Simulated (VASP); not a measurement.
BiO:

```
Bi O
1.0
     1.99990    1.15464    3.12233
    -1.99990    1.15464    3.12233
     0.00000   -2.30928    3.12233
Bi O
1 1
Direct
  0.00727 0.00727 0.00727
  0.26773 0.26773 0.26773
```

The cell comes from a database or a generator and needn't be the stable form of this composition.

```yaml
Program: VASP 6.6.1
Task: relaxation of cell and atoms
Functional: PBE
Dispersion: D3(BJ)
Potentials_or_basis: VASP PAW PBE potentials, release 64 (Bi_d, O)
Cutoff: 600 eV
k_mesh: 8 × 8 × 8
Occupations: fermi-dirac, width 0.05 eV
Spin: no spin polarisation
```

At the start: pressure -1.6 GPa; volume 21.63 Å³/atom.

Problem. How do energy, volume and symmetry change on relaxing?

Solution. Over 4 steps the energy falls by 2.1 meV/atom and the volume is 21.20 Å³/atom (-2.0 %); space group R3m (No. 160, to 0.05 Å).

Step by step:
| step | energy change (eV) | largest force (eV/Å) | pressure (GPa) | volume (Å³) |
| --- | --- | --- | --- | --- |
| 1 | 0.0000 | 0.0128 | -1.60 | 43.26 |
| 2 | -0.0028 | 0.0047 | 1.00 | 41.92 |
| 3 | -0.0043 | 0.0023 | -0.01 | 42.41 |
| 4 | -0.0043 | 0.0018 | 0.00 | 42.40 |

Final structure:
```xyz
2
Lattice="1.9866 1.1470 3.1010 -1.9866 1.1470 3.1010 0.0000 -2.2940 3.1010" Properties=species:S:1:pos:R:3 pbc="T T T"
Bi    0.0000    0.0000    0.0680
O     0.0000    0.0000    2.4903
```

Caveat: an odd number of electrons without spin polarisation forces a metal; a magnetic or distorted state may lie lower; pairwise dispersion overbinds metals, which lowers pressure and volume.

The PBE+D3(BJ) cell relaxation behind this (2 atoms in its input) needed 93 s of wall time on one MPI rank of Intel Xeon Platinum 8259CL (Skylake/Cascade Lake). Launch command: `mpirun -np 1 vasp_std > vasp.out`. The host was shared with other jobs.
